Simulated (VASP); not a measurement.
# KCaCl3 (P4/mmm) in VASP: notebook

The runs below take KCaCl3 through single point, with PBEsol.

Everything below comes from runs of VASP 6.6.1. Logs are shortened: lines on timing, memory, paths and dates and some standing lists are left out, and cuts for length are marked.

## Step 1: The cell of the first run

The structure is tetragonal, space group P4/mmm (No. 123). The conventional cell has a = 5.455 Å, b = 5.455 Å, c = 5.019 Å, α = 90.00°, β = 90.00°, γ = 90.00°. Within 5.1 Å of K (site symmetry 4/mmm) lie 12 Cl at 3.71 to 3.86 Å and 8 Ca at 4.60 Å and 2 K at 5.02 Å. Ca (site symmetry 4/mmm) has 6 Cl at 2.51 to 2.73 Å within 3.3 Å. Cl (site symmetry mmm) has 2 Ca at 2.73 Å and 4 K at 3.71 Å and 8 Cl at 3.71 to 3.86 Å within 3.9 Å. Cl (site symmetry 4/mmm) has 2 Ca at 2.51 Å within 3.3 Å.

## Step 2: Single point, PBEsol

Contents of INCAR:

```
SYSTEM = KCaCl3
PREC = Accurate
ENCUT = 520
EDIFF = 1E-7
ISMEAR = 0
SIGMA = 0.05
LREAL = .FALSE.
LASPH = .TRUE.
NELM = 100
ALGO = Normal
ISIF = 2
LWAVE = .FALSE.
LCHARG = .FALSE.
GGA = PS
NBANDS = 28
```

Contents of KPOINTS:

```
Automatic mesh
0
G
  6 6 6
  0 0 0
```

Contents of POSCAR:

```
KCaCl3
1.0
    5.4553015319      0.0000000000      0.0000000000
    0.0000000000      5.4553015319      0.0000000000
    0.0000000000      0.0000000000      5.0188774094
K Ca Cl
1 1 3
Direct
    0.0000000000      0.0000000000      0.0000000000
    0.5000000000      0.5000000000      0.5000000000
    0.0000000000      0.5000000000      0.5000000000
    0.5000000000      0.0000000000      0.5000000000
    0.5000000000      0.5000000000      0.0000000000
```

Potentials or basis: VASP PAW PBE potentials, release 64 (K_sv, Ca_sv, Cl).

On the command line:

```bash
> cat potpaw_PBE.64/K_sv/POTCAR potpaw_PBE.64/Ca_sv/POTCAR potpaw_PBE.64/Cl/POTCAR > POTCAR
> mpirun -np 1 vasp_std > vasp.out
```

OUTCAR:

```text
SYSTEM = KCaCl3
   PREC = Accurate
   ENCUT = 520
   EDIFF = 1E-7
   ISMEAR = 0
   LREAL = .FALSE.
   LASPH = .TRUE.
   NELM = 100
   ISIF = 2
   GGA = PS

 ion  position               nearest neighbor table
   1  0.000  0.000  0.000-
   2  0.500  0.500  0.500-   5 2.51   5 2.51   3 2.73   4 2.73   4 2.73   3 2.73
   3  0.000  0.500  0.500-   2 2.73   2 2.73
   4  0.500  0.000  0.500-   2 2.73   2 2.73
   5  0.500  0.500  0.000-   2 2.51   2 2.51

  LATTYP: Found a simple tetragonal cell.
 ALAT       =     5.4553015319
 C/A-ratio  =     0.9200000000

  Lattice vectors:

 A1 = (   5.4553015319,   0.0000000000,   0.0000000000)
 A2 = (   0.0000000000,   5.4553015319,   0.0000000000)
 A3 = (   0.0000000000,   0.0000000000,   5.0188774094)

Analysis of symmetry for initial positions (statically):
=====================================================================
 Subroutine PRICEL returns:
 Original cell was already a primitive cell.

 Routine SETGRP: Setting up the symmetry group for a
 simple tetragonal supercell.

 Subroutine GETGRP returns: Found 16 space group operations
 (whereof 16 operations were pure point group operations)
 out of a pool of 16 trial point group operations.

The static configuration has the point symmetry D_4h.

Analysis of symmetry for dynamics (positions and initial velocities):
=====================================================================
 Subroutine PRICEL returns:
 Original cell was already a primitive cell.

 Routine SETGRP: Setting up the symmetry group for a
 simple tetragonal supercell.

 Subroutine GETGRP returns: Found 16 space group operations
 (whereof 16 operations were pure point group operations)
 out of a pool of 16 trial point group operations.

The dynamic configuration has the point symmetry D_4h.

 Subroutine INISYM returns: Found 16 space group operations
 (whereof 16 operations are pure point group operations),
 and found     1 'primitive' translations

----------------------------------------------------------------------------------------

                                     Primitive cell

  volume of cell :     149.3634

  direct lattice vectors                    reciprocal lattice vectors
     5.455301532  0.000000000  0.000000000     0.183307924  0.000000000  0.000000000
     0.000000000  5.455301532  0.000000000     0.000000000  0.183307924  0.000000000
     0.000000000  0.000000000  5.018877409     0.000000000  0.000000000  0.199247744

  length of vectors
     5.455301532  5.455301532  5.018877409     0.183307924  0.183307924  0.199247744

  position of ions in fractional coordinates (direct lattice)
     0.000000000  0.000000000  0.000000000
     0.500000000  0.500000000  0.500000000
     0.000000000  0.500000000  0.500000000
     0.500000000  0.000000000  0.500000000
     0.500000000  0.500000000  0.000000000

  ion indices of the primitive-cell ions
   primitive index   ion index
                 1           1
                 2           2
                 3           3
                 4           4
                 5           5

----------------------------------------------------------------------------------------

 KPOINTS: Automatic mesh

Automatic generation of k-mesh.
 Grid dimensions read from file:
 generate k-points for:    6    6    6

 Generating k-lattice:

  Cartesian coordinates                     Fractional coordinates (reciprocal lattice)
     0.030551321  0.000000000  0.000000000     0.166666667  0.000000000  0.000000000
     0.000000000  0.030551321  0.000000000     0.000000000  0.166666667  0.000000000
     0.000000000  0.000000000  0.033207957     0.000000000  0.000000000  0.166666667

  Length of vectors
     0.030551321  0.030551321  0.033207957

  Shift w.r.t. Gamma in fractional coordinates (k-lattice)
     0.000000000  0.000000000  0.000000000

 Subroutine IBZKPT returns following result:
 ===========================================

 Found     40 irreducible k-points:

 Following reciprocal coordinates:
            Coordinates               Weight
  0.000000  0.000000  0.000000      1.000000
  0.166667  0.000000  0.000000      4.000000
  0.333333  0.000000  0.000000      4.000000
  0.500000  0.000000  0.000000      2.000000
  0.166667  0.166667  0.000000      4.000000
  0.333333  0.166667  0.000000      8.000000
[... 16 lines left out ...]
  0.333333  0.000000  0.333333      8.000000
  0.500000  0.000000  0.333333      4.000000
 [... further k-points ...]
   k-points           NKPTS =     40   k-points in BZ     NKDIM =     40   number of bands    NBANDS=     28
   number of dos      NEDOS =    301   number of ions     NIONS =      5
   total plane-waves  NPLWV =  70560
   dimension x,y,z NGX =    42 NGY =   42 NGZ =   40
   dimension x,y,z NGXF=    84 NGYF=   84 NGZF=   80
   ions per type =               1   1   3
   NGX,Y,Z   is equivalent  to a cutoff of  12.80, 12.80, 13.25 a.u.
   NGXF,Y,Z  is equivalent  to a cutoff of  25.60, 25.60, 26.50 a.u.
 SYSTEM =  KCaCl3
   PREC   = accura    normal or accurate (medium, high low for compatibility)
   ISTART =      0    job   : 0-new  1-cont  2-samecut
   ICHARG =      2    charge: 1-file 2-atom 10-const
   ISPIN  =      1    spin polarized calculation?
   LNONCOLLINEAR =      F non collinear calculations
   LSORBIT =      F    spin-orbit coupling
   LASPH  =      T    aspherical Exc in radial PAW
   ENCUT  =  520.0 eV  38.22 Ry    6.18 a.u.  10.14 10.14  9.33*2*pi/ulx,y,z
   NELM   =    100;   NELMIN=  2; NELMDL= -5     # of ELM steps
   EDIFF  = 0.1E-06   stopping-criterion for ELM
   LREAL  =      F    real-space projection
   EDIFFG = 0.1E-05   stopping-criterion for IOM
   NSW    =      0    number of steps for IOM
   IBRION =     -1    ionic relax: 0-MD 1-quasi-New 2-CG
   NFREE  =      0    steps in history (QN), initial steepest desc. (CG)
   ISIF   =      2    stress and relaxation
   ISYM   =      2    0-nonsym 1-usesym 2-fastsym
   POTIM  = 0.5000    time-step for ionic-motion
   TEBEG  =    0.0;   TEEND  =   0.0 temperature during run
   PSTRESS=    0.0 pullay stress
   NELECT =      40.0000    total number of electrons
   NUPDOWN=      -1.0000    fix difference up-down
   EMIN   =  10.00;   EMAX   =-10.00  energy-range for DOS
   EFERMI =   0.00;   METHOD = LEGACY
   ISMEAR =     0;   SIGMA  =   0.05  broadening in eV -4-tet -1-fermi 0-gaus
   EFERMI_NEDOS =   21; number of points for ismear=-14 and -15
   IALGO  =     38    algorithm
   IMIX   =      4    mixing-type and parameters
     AMIX     =   0.40;   BMIX     =  1.00
     AMIX_MAG =   1.60;   BMIX_MAG =  1.00
  volume/ion in A,a.u.               =      29.87       201.59
  Fermi-wavevector in a.u.,A,eV,Ry     =   1.055229  1.994094 15.150205  1.113509
  Thomas-Fermi vector in A             =   2.190419
   LORBIT       =      0    0 simple, 1 ext, 2 COOP (PROOUT), +10 PAW based schemes
   GGA     = PS    functional components
   LHFCALC =     F    Hartree Fock is set to
   AEXX    =    0.0000 exact exchange contribution
   IVDW    =     0    specifies the selected vdW correction
   LEPSILON=     F    determine dielectric tensor
   LRPA    =     F    only Hartree local field effects (RPA)
 non-spin polarized calculation
 Gauss-broadening in eV      SIGMA  =   0.05
  energy-cutoff  :      520.00
  volume of cell :      149.36
 maximum number of plane-waves:      4040
 NGX is ok and might be reduce to    42
   NGX = 21   NGY = 21   NGZ = 19

 number of electron      40.0000001 magnetization

 Free energy of the ion-electron system (eV)
  ---------------------------------------------------
  ext. energy  EPLUGINS =         0.00000000
  ---------------------------------------------------
  free energy    TOTEN  =       -20.10033385 eV

  energy without entropy =      -20.10033385  energy(sigma->0) =      -20.10033385

 E-fermi :  -0.6809     XC(G=0):  -7.9188

 val. band max:       -0.9229589406   @ k =   0.5000   0.5000   0.5000
 cond. band min:       3.7762263175   @ k =   0.0000   0.0000   0.0000
 fundamental gap:      4.6991852581
 Fermi energy:        -0.6808697382

 k-point     1 :       0.0000    0.0000    0.0000
  band No.  band energies     occupation
      1     -38.6095      2.00000
      2     -29.0534      2.00000
      3     -19.8499      2.00000
      4     -19.7633      2.00000
      5     -19.7633      2.00000
      6     -13.9687      2.00000
[... 20 lines left out ...]
     27       6.2939      0.00000
     28       6.3133      0.00000

 k-point     2 :       0.1667    0.0000    0.0000
  band No.  band energies     occupation
      1     -38.6095      2.00000
      2     -29.0533      2.00000
      3     -19.8498      2.00000
      4     -19.7722      2.00000
      5     -19.7632      2.00000
      6     -13.9546      2.00000
[... 20 lines left out ...]
     27       6.3834      0.00000
     28       6.5591      0.00000

 k-point     3 :       0.3333    0.0000    0.0000
  band No.  band energies     occupation
      1     -38.6094      2.00000
      2     -29.0532      2.00000
      3     -19.8496      2.00000
      4     -19.7897      2.00000
      5     -19.7630      2.00000
      6     -13.9306      2.00000
[... 20 lines left out ...]
     27       6.7464      0.00000
     28       6.8990      0.00000

 k-point     4 :       0.5000    0.0000    0.0000
  band No.  band energies     occupation
      1     -38.6093      2.00000
      2     -29.0532      2.00000
      3     -19.8495      2.00000
      4     -19.7985      2.00000
      5     -19.7630      2.00000
      6     -13.9205      2.00000
[... 578 lines left out ...]
     27       6.9370      0.00000
     28       7.2634      0.00000

 k-point    23 :       0.3333    0.0000    0.3333
  band No.  band energies     occupation
      1     -38.6087      2.00000
      2     -29.0529      2.00000
      3     -19.9324      2.00000
      4     -19.7887      2.00000
      5     -19.7620      2.00000
      6     -13.6423      2.00000
[... 20 lines left out ...]
     27       7.3824      0.00000
     28       7.8327      0.00000

 k-point    24 :       0.5000    0.0000    0.3333
  band No.  band energies     occupation
      1     -38.6087      2.00000
      2     -29.0528      2.00000
      3     -19.9323      2.00000
      4     -19.7974      2.00000
      5     -19.7620      2.00000
      6     -13.6245      2.00000
[... 20 lines left out ...]
     27       7.5469      0.00000
     28       7.8032      0.00000

 [... further k-points ...]
[... 5 lines left out ...]
  --------------------------------------------------------------------------------------
  -------------------------------------------------------------------------------------
  Total       -1.1771193     -1.1771193      3.7336228      0.0000000     -0.0000000      0.0000000
  in kB      -12.6266152    -12.6266152     40.0494830      0.0000000     -0.0000000      0.0000000
  external PRESSURE =       4.9320842 kB  Pullay stress =       0.0000000 kB

 VOLUME and BASIS-vectors are now :
 -----------------------------------------------------------------------------
  energy-cutoff  :      520.00
  volume of cell :      149.36
      direct lattice vectors                 reciprocal lattice vectors
     5.455301532  0.000000000  0.000000000     0.183307924  0.000000000  0.000000000
     0.000000000  5.455301532  0.000000000     0.000000000  0.183307924  0.000000000
     0.000000000  0.000000000  5.018877409     0.000000000  0.000000000  0.199247744

 POSITION                                       TOTAL-FORCE (eV/Angst)
 -----------------------------------------------------------------------------------
      0.00000      0.00000      0.00000         0.000000      0.000000      0.000000
      2.72765      2.72765      2.50944         0.000000      0.000000      0.000000
      0.00000      2.72765      2.50944         0.000000      0.000000      0.000000
      2.72765      0.00000      2.50944         0.000000      0.000000      0.000000
      2.72765      2.72765      0.00000         0.000000      0.000000      0.000000
 -----------------------------------------------------------------------------------
    total drift:                                0.000000     -0.000000      0.000000

  FREE ENERGIE OF THE ION-ELECTRON SYSTEM (eV)
  ---------------------------------------------------
  free  energy   TOTEN  =       -20.1003338513 eV

  energy  without entropy=      -20.1003338513  energy(sigma->0) =      -20.10033385
```

Wall time 5.1 min (1 thread of Oxide Virtual Turin-like, shared host); peak memory 0.31 GiB.

What came out:

```yaml
Free_energy: -20.1003 eV
Pressure: 0.5 GPa
Band_gap_on_the_k_mesh: 4.70 eV (least direct gap 4.95 eV)
```

Levels at points of the mesh, in eV from the valence-band top:
```
           k point  band 16  band 17  band 18  band 19  band 20  band 21  band 22  band 23  band 24  band 25
(0.00, 0.00, 0.00)    -0.61    -0.48    -0.29    -0.29    -0.25     4.70     5.55     5.55     5.55     6.91
(0.50, 0.00, 0.00)    -0.88    -0.78    -0.74    -0.38    -0.36     5.69     6.48     6.56     6.59     6.66
(0.50, 0.50, 0.00)    -1.04    -1.04    -0.81    -0.81    -0.10     6.61     6.61     7.18     7.64     7.83
(0.00, 0.00, 0.50)    -1.18    -1.12    -0.72    -0.42    -0.42     5.83     6.47     6.88     7.11     7.12
(0.50, 0.00, 0.50)    -1.11    -0.90    -0.85    -0.85    -0.01     6.78     7.08     7.17     7.42     7.92
(0.50, 0.50, 0.50)    -1.59    -1.32    -0.07     0.00     0.00     6.31     7.29     7.34     7.34     7.58
```

Caveat: the stress differs along the axes, from -1 to 4 GPa; the PAW data sets were made with another functional, which shifts forces and pressure a little. A k mesh can miss the band edges.

## Step 3: Single point, PBEsol

Contents of INCAR:

```
PREC = Accurate
ENCUT = 520
EDIFF = 1E-6
ISMEAR = 0
SIGMA = 0.05
LREAL = F
LASPH = T
NELM = 100
ALGO = Normal
ISIF = 2
LWAVE = F
LCHARG = F
GGA = PS
NBANDS = 28
```

Contents of KPOINTS:

```
regular mesh
0
Gamma
  6 6 6
```

POSCAR: that of step 2 with these lines changed.

```diff
@@ -2,5 +2,5 @@
 1.0
-    5.4553015319      0.0000000000      0.0000000000
-    0.0000000000      5.4553015319      0.0000000000
-    0.0000000000      0.0000000000      5.0188774094
+    5.1398503508      0.0000000000      0.0000000000
+    0.0000000000      5.1398503508      0.0000000000
+    0.0000000000      0.0000000000      5.6538353859
 K Ca Cl
```

Potentials or basis: VASP PAW PBE potentials, release 64 (K_sv, Ca_sv, Cl).

On the command line:

```bash
> cat potpaw_PBE.64/K_sv/POTCAR potpaw_PBE.64/Ca_sv/POTCAR potpaw_PBE.64/Cl/POTCAR > POTCAR
> mpirun -np 1 vasp_std > vasp.out
```

Run time: 4.7 min. Hardware: 1 thread of Oxide Virtual Turin-like, shared host; peak memory 0.3 GiB.

Results (log left out):

| Quantity | Value |
| --- | --- |
| Free energy | -20.0908 eV |
| Pressure | 0.6 GPa |
| Band gap on the k mesh | 4.60 eV (least direct gap 4.96 eV) |

Stress tensor (GPa, compression positive):
```
 2.08  0.00  0.00
 0.00  2.08  0.00
 0.00  0.00 -2.42
```

Levels at points of the mesh, in eV from the valence-band top:
```tsv
k point	band 17	band 18	band 19	band 20	band 21	band 22	band 23	band 24
(0.00, 0.00, 0.00)	-0.61	-0.38	-0.36	-0.36	4.60	5.45	5.48	5.48
(0.50, 0.00, 0.00)	-1.10	-0.82	-0.50	-0.49	5.70	6.31	6.66	6.83
(0.50, 0.50, 0.00)	-1.15	-0.88	-0.88	-0.01	6.77	7.00	7.00	7.40
(0.00, 0.00, 0.50)	-0.82	-0.82	-0.43	-0.43	5.55	6.26	6.36	6.36
(0.50, 0.00, 0.50)	-1.07	-1.06	-0.85	-0.19	6.46	6.86	7.18	7.41
(0.50, 0.50, 0.50)	-1.35	-0.17	-0.17	0.00	6.22	7.20	7.20	7.29
```

Caveat: the PAW data sets were made with another functional, which shifts forces and pressure a little.

## Step 4: Single point, PBEsol

Contents of INCAR:

```
SYSTEM = KCaCl3
ALGO = Normal ; EDIFF = 1E-7
ENCUT = 520 ; GGA = PS
ISIF = 2 ; ISMEAR = 0
LASPH = .TRUE. ; LCHARG = .TRUE.
LELF = .TRUE. ; LREAL = .FALSE.
LVHAR = .TRUE. ; LWAVE = .FALSE.
NBANDS = 28 ; NELM = 100
PREC = Accurate ; SIGMA = 0.05
```

Contents of KPOINTS:

```
k-points
0
G
  6 6 6
  0 0 0
```

POSCAR: that of step 3 with these lines changed.

```diff
@@ -2,5 +2,5 @@
 1.0
-    5.1398503508      0.0000000000      0.0000000000
-    0.0000000000      5.1398503508      0.0000000000
-    0.0000000000      0.0000000000      5.6538353859
+    6.1250586367      0.0000000000      0.0000000000
+    0.0000000000      6.1250586367      0.0000000000
+    0.0000000000      0.0000000000      3.9812881138
 K Ca Cl
```

On the command line:

```bash
> cat potpaw_PBE.64/K_sv/POTCAR potpaw_PBE.64/Ca_sv/POTCAR potpaw_PBE.64/Cl/POTCAR > POTCAR
> mpirun -np 1 vasp_std > vasp.out
```

It took 5.9 min on 1 thread of Oxide Virtual Turin-like, shared host; peak memory 0.31 GiB.

Results (log left out):

| Item | Value |
| --- | --- |
| Free energy | -14.4029 eV |
| Pressure | 14.4 GPa |
| Band gap on the k mesh | 2.53 eV |

Stress tensor (GPa, compression positive):
```
-4.86  0.00  0.00
 0.00 -4.86  0.00
 0.00  0.00 53.01
```

Levels at points of the mesh, in eV from the valence-band top:
| k point | band 17 | band 18 | band 19 | band 20 | band 21 | band 22 | band 23 | band 24 |
| --- | --- | --- | --- | --- | --- | --- | --- | --- |
| (0.00, 0.00, 0.00) | -1.65 | -1.36 | -1.16 | 0.00 | 2.53 | 3.70 | 3.70 | 3.88 |
| (0.50, 0.00, 0.00) | -1.72 | -1.28 | -1.27 | -0.06 | 3.72 | 3.93 | 3.98 | 4.17 |
| (0.50, 0.50, 0.00) | -1.71 | -1.29 | -1.29 | -0.12 | 3.99 | 3.99 | 4.93 | 5.36 |
| (0.00, 0.00, 0.50) | -2.32 | -2.15 | -1.74 | -1.74 | 4.40 | 4.95 | 5.72 | 6.23 |
| (0.50, 0.00, 0.50) | -2.11 | -2.01 | -1.93 | -1.88 | 5.12 | 5.41 | 5.92 | 6.31 |
| (0.50, 0.50, 0.50) | -2.08 | -1.83 | -1.83 | -1.55 | 4.91 | 5.53 | 5.53 | 5.59 |

Caveat: the stress differs along the axes, from -5 to 53 GPa; the PAW data sets were made with another functional, which shifts forces and pressure a little.

(Part 1 of 2 ends here.)
